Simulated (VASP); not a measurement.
# GeTePb2Se2 (P3m1) in VASP: settings compared

Aim: see how the results for GeTePb2Se2 move with the level of theory and the settings. Levels: PBEsol, LDA, r2SCAN. Tasks: single point.

Program: VASP 6.6.1. These are calculated values, not measurements. Logs are shortened: lines on timing, memory, paths and dates and some standing lists are left out, and cuts for length are marked.

### 1 Starting point

It takes space group P3m1 (No. 156, trigonal). The conventional cell has a = 4.321 Å, b = 4.321 Å, c = 10.834 Å, α = 90.00°, β = 90.00°, γ = 120.00°. Around Ge (site symmetry 3m) lie 3 Te at 2.93 Å and 3 Se at 3.00 Å. Around Te (site symmetry 3m) lie 3 Ge at 2.93 Å. Pb (site symmetry 3m) is surrounded by 6 Se at 2.99 to 3.22 Å. Around Pb (site symmetry 3m) lie 3 Se at 2.99 Å and 3 Te at 3.38 Å. Se (site symmetry 3m) has 3 Pb at 2.99 Å and 3 Ge at 3.00 Å as nearest neighbours. Se (site symmetry 3m) has 6 Pb at 2.99 to 3.22 Å as nearest neighbours.

The cell comes from a database or a generator and needn't be the stable form of this composition.

### 2 Single point, PBEsol

The input, INCAR:

```
SYSTEM = GeTePb2Se2
PREC = Accurate
ENCUT = 520
EDIFF = 1E-6
ISMEAR = 0
SIGMA = 0.01
LREAL = .FALSE.
LASPH = .TRUE.
NELM = 80
ALGO = Normal
ISIF = 2
LWAVE = .FALSE.
LCHARG = .TRUE.
GGA = PS
LELF = .TRUE.
LVHAR = .TRUE.
NBANDS = 39
```

The input, KPOINTS:

```
regular mesh
0
G
  6 6 2
  0 0 0
```

The input, POSCAR:

```
GeTePb2Se2
1.0
    4.3205260000      0.0000000000      0.0000000000
   -2.1602630000      3.7416850000      0.0000000000
    0.0000000000      0.0000000000     10.8339230000
Ge Te Pb Se
1 1 2 2
Direct
    0.0000000000      0.0000000000      0.0062030000
    0.6666666667      0.3333333333      0.8646540000
    0.6666666667      0.3333333333      0.3133180000
    0.3333333333      0.6666666667      0.6542240000
    0.3333333333      0.6666666667      0.1603670000
    0.0000000000      0.0000000000      0.5012330000
```

Potentials or basis: VASP PAW PBE potentials, release 64 (Ge_d, Te, Pb_d, Se).

Command:

```
> cat potpaw_PBE.64/Ge_d/POTCAR potpaw_PBE.64/Te/POTCAR potpaw_PBE.64/Pb_d/POTCAR potpaw_PBE.64/Se/POTCAR > POTCAR
> mpirun -np 1 vasp_std > vasp.out
```

OUTCAR:

```text
SYSTEM = GeTePb2Se2
   PREC = Accurate
   ENCUT = 520
   EDIFF = 1E-6
   ISMEAR = 0
   LREAL = .FALSE.
   LASPH = .TRUE.
   NELM = 80
   ISIF = 2
   GGA = PS

 ion  position               nearest neighbor table
   1  0.000  0.000  0.006-   2 2.93   2 2.93   2 2.93
   2  0.667  0.333  0.865-   1 2.93   1 2.93   1 2.93   4 3.38   4 3.38   4 3.38
   3  0.667  0.333  0.313-   5 2.99   5 2.99   5 2.99   6 3.22   6 3.22   6 3.22
   4  0.333  0.667  0.654-   6 2.99   6 2.99   6 2.99   2 3.38   2 3.38   2 3.38
   5  0.333  0.667  0.160-   3 2.99   3 2.99   3 2.99
   6  0.000  0.000  0.501-   4 2.99   4 2.99   4 2.99   3 3.22   3 3.22   3 3.22

  LATTYP: Found a hexagonal cell.
 ALAT       =     4.3205260000
 C/A-ratio  =     2.5075472292

  Lattice vectors:

 A1 = (   4.3205260000,   0.0000000000,   0.0000000000)
 A2 = (  -2.1602630000,   3.7416850000,   0.0000000000)
 A3 = (   0.0000000000,   0.0000000000,  10.8339230000)

Analysis of symmetry for initial positions (statically):
=====================================================================
 Subroutine PRICEL returns:
 Original cell was already a primitive cell.

 Routine SETGRP: Setting up the symmetry group for a
 hexagonal supercell.

 Subroutine GETGRP returns: Found  6 space group operations
 (whereof  6 operations were pure point group operations)
 out of a pool of 24 trial point group operations.

The static configuration has the point symmetry C_3v.

Analysis of symmetry for dynamics (positions and initial velocities):
=====================================================================
 Subroutine PRICEL returns:
 Original cell was already a primitive cell.

 Routine SETGRP: Setting up the symmetry group for a
 hexagonal supercell.

 Subroutine GETGRP returns: Found  6 space group operations
 (whereof  6 operations were pure point group operations)
 out of a pool of 24 trial point group operations.

The dynamic configuration has the point symmetry C_3v.

 Subroutine INISYM returns: Found  6 space group operations
 (whereof  6 operations are pure point group operations),
 and found     1 'primitive' translations

----------------------------------------------------------------------------------------

                                     Primitive cell

  volume of cell :     175.1417

  direct lattice vectors                    reciprocal lattice vectors
     4.320526000  0.000000000  0.000000000     0.231453300  0.133629635  0.000000000
    -2.160263000  3.741685000  0.000000000     0.000000000  0.267259270  0.000000000
     0.000000000  0.000000000 10.833923000     0.000000000  0.000000000  0.092302668

  length of vectors
     4.320526000  4.320525763 10.833923000     0.267259255  0.267259270  0.092302668

  position of ions in fractional coordinates (direct lattice)
     0.000000000  0.000000000  0.006203000
     0.666666667  0.333333333  0.864654000
     0.666666667  0.333333333  0.313318000
     0.333333333  0.666666667  0.654224000
     0.333333333  0.666666667  0.160367000
     0.000000000  0.000000000  0.501233000

  ion indices of the primitive-cell ions
   primitive index   ion index
                 1           1
                 2           2
                 3           3
                 4           4
                 5           5
                 6           6

----------------------------------------------------------------------------------------

 KPOINTS: regular mesh

Automatic generation of k-mesh.
 Grid dimensions read from file:
 generate k-points for:    6    6    2

 Generating k-lattice:

  Cartesian coordinates                     Fractional coordinates (reciprocal lattice)
     0.038575550  0.022271606  0.000000000     0.166666667  0.000000000  0.000000000
     0.000000000  0.044543212  0.000000000     0.000000000  0.166666667  0.000000000
     0.000000000  0.000000000  0.046151334     0.000000000  0.000000000  0.500000000

  Length of vectors
     0.044543209  0.044543212  0.046151334

  Shift w.r.t. Gamma in fractional coordinates (k-lattice)
     0.000000000  0.000000000  0.000000000

 Subroutine IBZKPT returns following result:
 ===========================================

 Found     14 irreducible k-points:

 Following reciprocal coordinates:
            Coordinates               Weight
  0.000000  0.000000  0.000000      1.000000
  0.166667 -0.000000  0.000000      6.000000
  0.333333 -0.000000  0.000000      6.000000
  0.500000 -0.000000  0.000000      3.000000
  0.166667  0.166667  0.000000      6.000000
  0.333333  0.166667  0.000000     12.000000
  0.333333  0.333333  0.000000      2.000000
  0.000000  0.000000  0.500000      1.000000
  0.166667 -0.000000  0.500000      6.000000
  0.333333 -0.000000  0.500000      6.000000
  0.500000 -0.000000  0.500000      3.000000
  0.166667  0.166667  0.500000      6.000000
  0.333333  0.166667  0.500000     12.000000
  0.333333  0.333333  0.500000      2.000000
   k-points           NKPTS =     14   k-points in BZ     NKDIM =     14   number of bands    NBANDS=     39
   number of dos      NEDOS =    301   number of ions     NIONS =      6
   total plane-waves  NPLWV =  86016
   dimension x,y,z NGX =    32 NGY =   32 NGZ =   84
   dimension x,y,z NGXF=    64 NGYF=   64 NGZF=  168
   ions per type =               1   1   2   2
   NGX,Y,Z   is equivalent  to a cutoff of  12.31, 12.31, 12.89 a.u.
   NGXF,Y,Z  is equivalent  to a cutoff of  24.63, 24.63, 25.78 a.u.
 SYSTEM =  GeTePb2Se2
   PREC   = accura    normal or accurate (medium, high low for compatibility)
   ISTART =      0    job   : 0-new  1-cont  2-samecut
   ICHARG =      2    charge: 1-file 2-atom 10-const
   ISPIN  =      1    spin polarized calculation?
   LNONCOLLINEAR =      F non collinear calculations
   LSORBIT =      F    spin-orbit coupling
   LASPH  =      T    aspherical Exc in radial PAW
   ENCUT  =  520.0 eV  38.22 Ry    6.18 a.u.   8.03  8.03 20.14*2*pi/ulx,y,z
   NELM   =     80;   NELMIN=  2; NELMDL= -5     # of ELM steps
   EDIFF  = 0.1E-05   stopping-criterion for ELM
   LREAL  =      F    real-space projection
   EDIFFG = 0.1E-04   stopping-criterion for IOM
   NSW    =      0    number of steps for IOM
   IBRION =     -1    ionic relax: 0-MD 1-quasi-New 2-CG
   NFREE  =      0    steps in history (QN), initial steepest desc. (CG)
   ISIF   =      2    stress and relaxation
   ISYM   =      2    0-nonsym 1-usesym 2-fastsym
   POTIM  = 0.5000    time-step for ionic-motion
   TEBEG  =    0.0;   TEEND  =   0.0 temperature during run
   PSTRESS=    0.0 pullay stress
   NELECT =      60.0000    total number of electrons
   NUPDOWN=      -1.0000    fix difference up-down
   EMIN   =  10.00;   EMAX   =-10.00  energy-range for DOS
   EFERMI =   0.00;   METHOD = LEGACY
   ISMEAR =     0;   SIGMA  =   0.01  broadening in eV -4-tet -1-fermi 0-gaus
   EFERMI_NEDOS =   21; number of points for ismear=-14 and -15
   IALGO  =     38    algorithm
   IMIX   =      4    mixing-type and parameters
     AMIX     =   0.40;   BMIX     =  1.00
     AMIX_MAG =   1.60;   BMIX_MAG =  1.00
  volume/ion in A,a.u.               =      29.19       196.99
  Fermi-wavevector in a.u.,A,eV,Ry     =   1.145501  2.164683 17.853184  1.312172
  Thomas-Fermi vector in A             =   2.282189
   LORBIT       =      0    0 simple, 1 ext, 2 COOP (PROOUT), +10 PAW based schemes
   GGA     = PS    functional components
   LHFCALC =     F    Hartree Fock is set to
   AEXX    =    0.0000 exact exchange contribution
   IVDW    =     0    specifies the selected vdW correction
   LEPSILON=     F    determine dielectric tensor
   LRPA    =     F    only Hartree local field effects (RPA)
 non-spin polarized calculation
 Gauss-broadening in eV      SIGMA  =   0.01
  energy-cutoff  :      520.00
  volume of cell :      175.14
 maximum number of plane-waves:      4738
   NGX = 17   NGY = 17   NGZ = 41

 number of electron      60.0000006 magnetization

 Free energy of the ion-electron system (eV)
  ---------------------------------------------------
  ext. energy  EPLUGINS =         0.00000000
  ---------------------------------------------------
  free energy    TOTEN  =       -26.28614414 eV

  energy without entropy =      -26.28614414  energy(sigma->0) =      -26.28614414

 E-fermi :   4.7281     XC(G=0):  -9.6223

 val. band max:        4.6241375433   @ k =   0.5000  -0.0000   0.5000
 cond. band min:       5.1249870561   @ k =   0.5000  -0.0000   0.5000
 fundamental gap:      0.5008495128
 Fermi energy:         4.7281319932

 k-point     1 :       0.0000    0.0000    0.0000
  band No.  band energies     occupation
      1     -19.8072      2.00000
      2     -19.8072      2.00000
      3     -19.8042      2.00000
      4     -19.8022      2.00000
      5     -19.8022      2.00000
      6     -12.0661      2.00000
[... 31 lines left out ...]
     38       8.9987      0.00000
     39       8.9987      0.00000

 k-point     2 :       0.1667   -0.0000    0.0000
  band No.  band energies     occupation
      1     -19.8077      2.00000
      2     -19.8070      2.00000
      3     -19.8039      2.00000
      4     -19.8023      2.00000
      5     -19.8019      2.00000
      6     -12.0774      2.00000
[... 31 lines left out ...]
     38       8.5553      0.00000
     39       8.8023      0.00000

 k-point     3 :       0.3333   -0.0000    0.0000
  band No.  band energies     occupation
      1     -19.8089      2.00000
      2     -19.8067      2.00000
      3     -19.8035      2.00000
      4     -19.8022      2.00000
      5     -19.8012      2.00000
      6     -12.1051      2.00000
[... 412 lines left out ...]
 k-point    13 :       0.3333    0.1667    0.5000
  band No.  band energies     occupation
      1     -19.8089      2.00000
      2     -19.8071      2.00000
      3     -19.8032      2.00000
      4     -19.8020      2.00000
      5     -19.8010      2.00000
      6     -12.1102      2.00000
[... 31 lines left out ...]
     38       9.4839      0.00000
     39      10.1588      0.00000

 k-point    14 :       0.3333    0.3333    0.5000
  band No.  band energies     occupation
      1     -19.8085      2.00000
      2     -19.8077      2.00000
      3     -19.8028      2.00000
      4     -19.8016      2.00000
      5     -19.8016      2.00000
      6     -12.1057      2.00000
[... 31 lines left out ...]
     38       9.6022      0.00000
     39       9.9364      0.00000

------------------------ aborting loop because EDIFF is reached ----------------------------------------

  FORCE on cell =-STRESS in cart. coord.  units (eV):
  Direction    XX          YY          ZZ          XY          YZ          ZX
  --------------------------------------------------------------------------------------
  -------------------------------------------------------------------------------------
  Total       -2.5581201     -2.5581198     -2.5915311     -0.0000000      0.0000000      0.0000000
  in kB      -23.4014048    -23.4014014    -23.7070448     -0.0000000      0.0000000      0.0000000
  external PRESSURE =     -23.5032837 kB  Pullay stress =       0.0000000 kB

 VOLUME and BASIS-vectors are now :
 -----------------------------------------------------------------------------
  energy-cutoff  :      520.00
  volume of cell :      175.14
      direct lattice vectors                 reciprocal lattice vectors
     4.320526000  0.000000000  0.000000000     0.231453300  0.133629635  0.000000000
    -2.160263000  3.741685000  0.000000000     0.000000000  0.267259270  0.000000000
     0.000000000  0.000000000 10.833923000     0.000000000  0.000000000  0.092302668

 POSITION                                       TOTAL-FORCE (eV/Angst)
 -----------------------------------------------------------------------------------
      0.00000      0.00000      0.06720         0.000000     -0.000000     -0.045124
      2.16026      1.24723      9.36759         0.000000     -0.000000      0.015158
      2.16026      1.24723      3.39446        -0.000000     -0.000000     -0.058204
     -0.00000      2.49446      7.08781        -0.000000      0.000000     -0.099922
     -0.00000      2.49446      1.73740         0.000000     -0.000000      0.091402
      0.00000      0.00000      5.43032        -0.000000      0.000000      0.096690
 -----------------------------------------------------------------------------------
    total drift:                               -0.000000      0.000002      0.000585

  FREE ENERGIE OF THE ION-ELECTRON SYSTEM (eV)
  ---------------------------------------------------
  free  energy   TOTEN  =       -26.2861441408 eV

  energy  without entropy=      -26.2861441408  energy(sigma->0) =      -26.28614414
```

Run time: 1.9 min. Hardware: 1 thread of AMD EPYC 7R13 (Zen 3), shared host; peak memory 0.31 GiB.

Results:

```yaml
Free_energy: -26.2861 eV
Pressure: -2.4 GPa
Largest_force: 0.100 eV/Å
Band_gap_on_the_k_mesh: 0.50 eV, direct
```

Forces in eV/Å, atoms in the order of the input:
```
Ge   0.000  0.000 -0.045
Te   0.000  0.000  0.015
Pb   0.000  0.000 -0.058
Pb   0.000  0.000 -0.100
Se   0.000  0.000  0.091
Se   0.000  0.000  0.097
```

Caveat: the PAW data sets were made with another functional, which shifts forces and pressure a little; spin-orbit coupling is left out, which as a rule narrows the gap of such compounds by several tenths of an eV. A k mesh can miss the band edges.

[end of part 1 of 2]
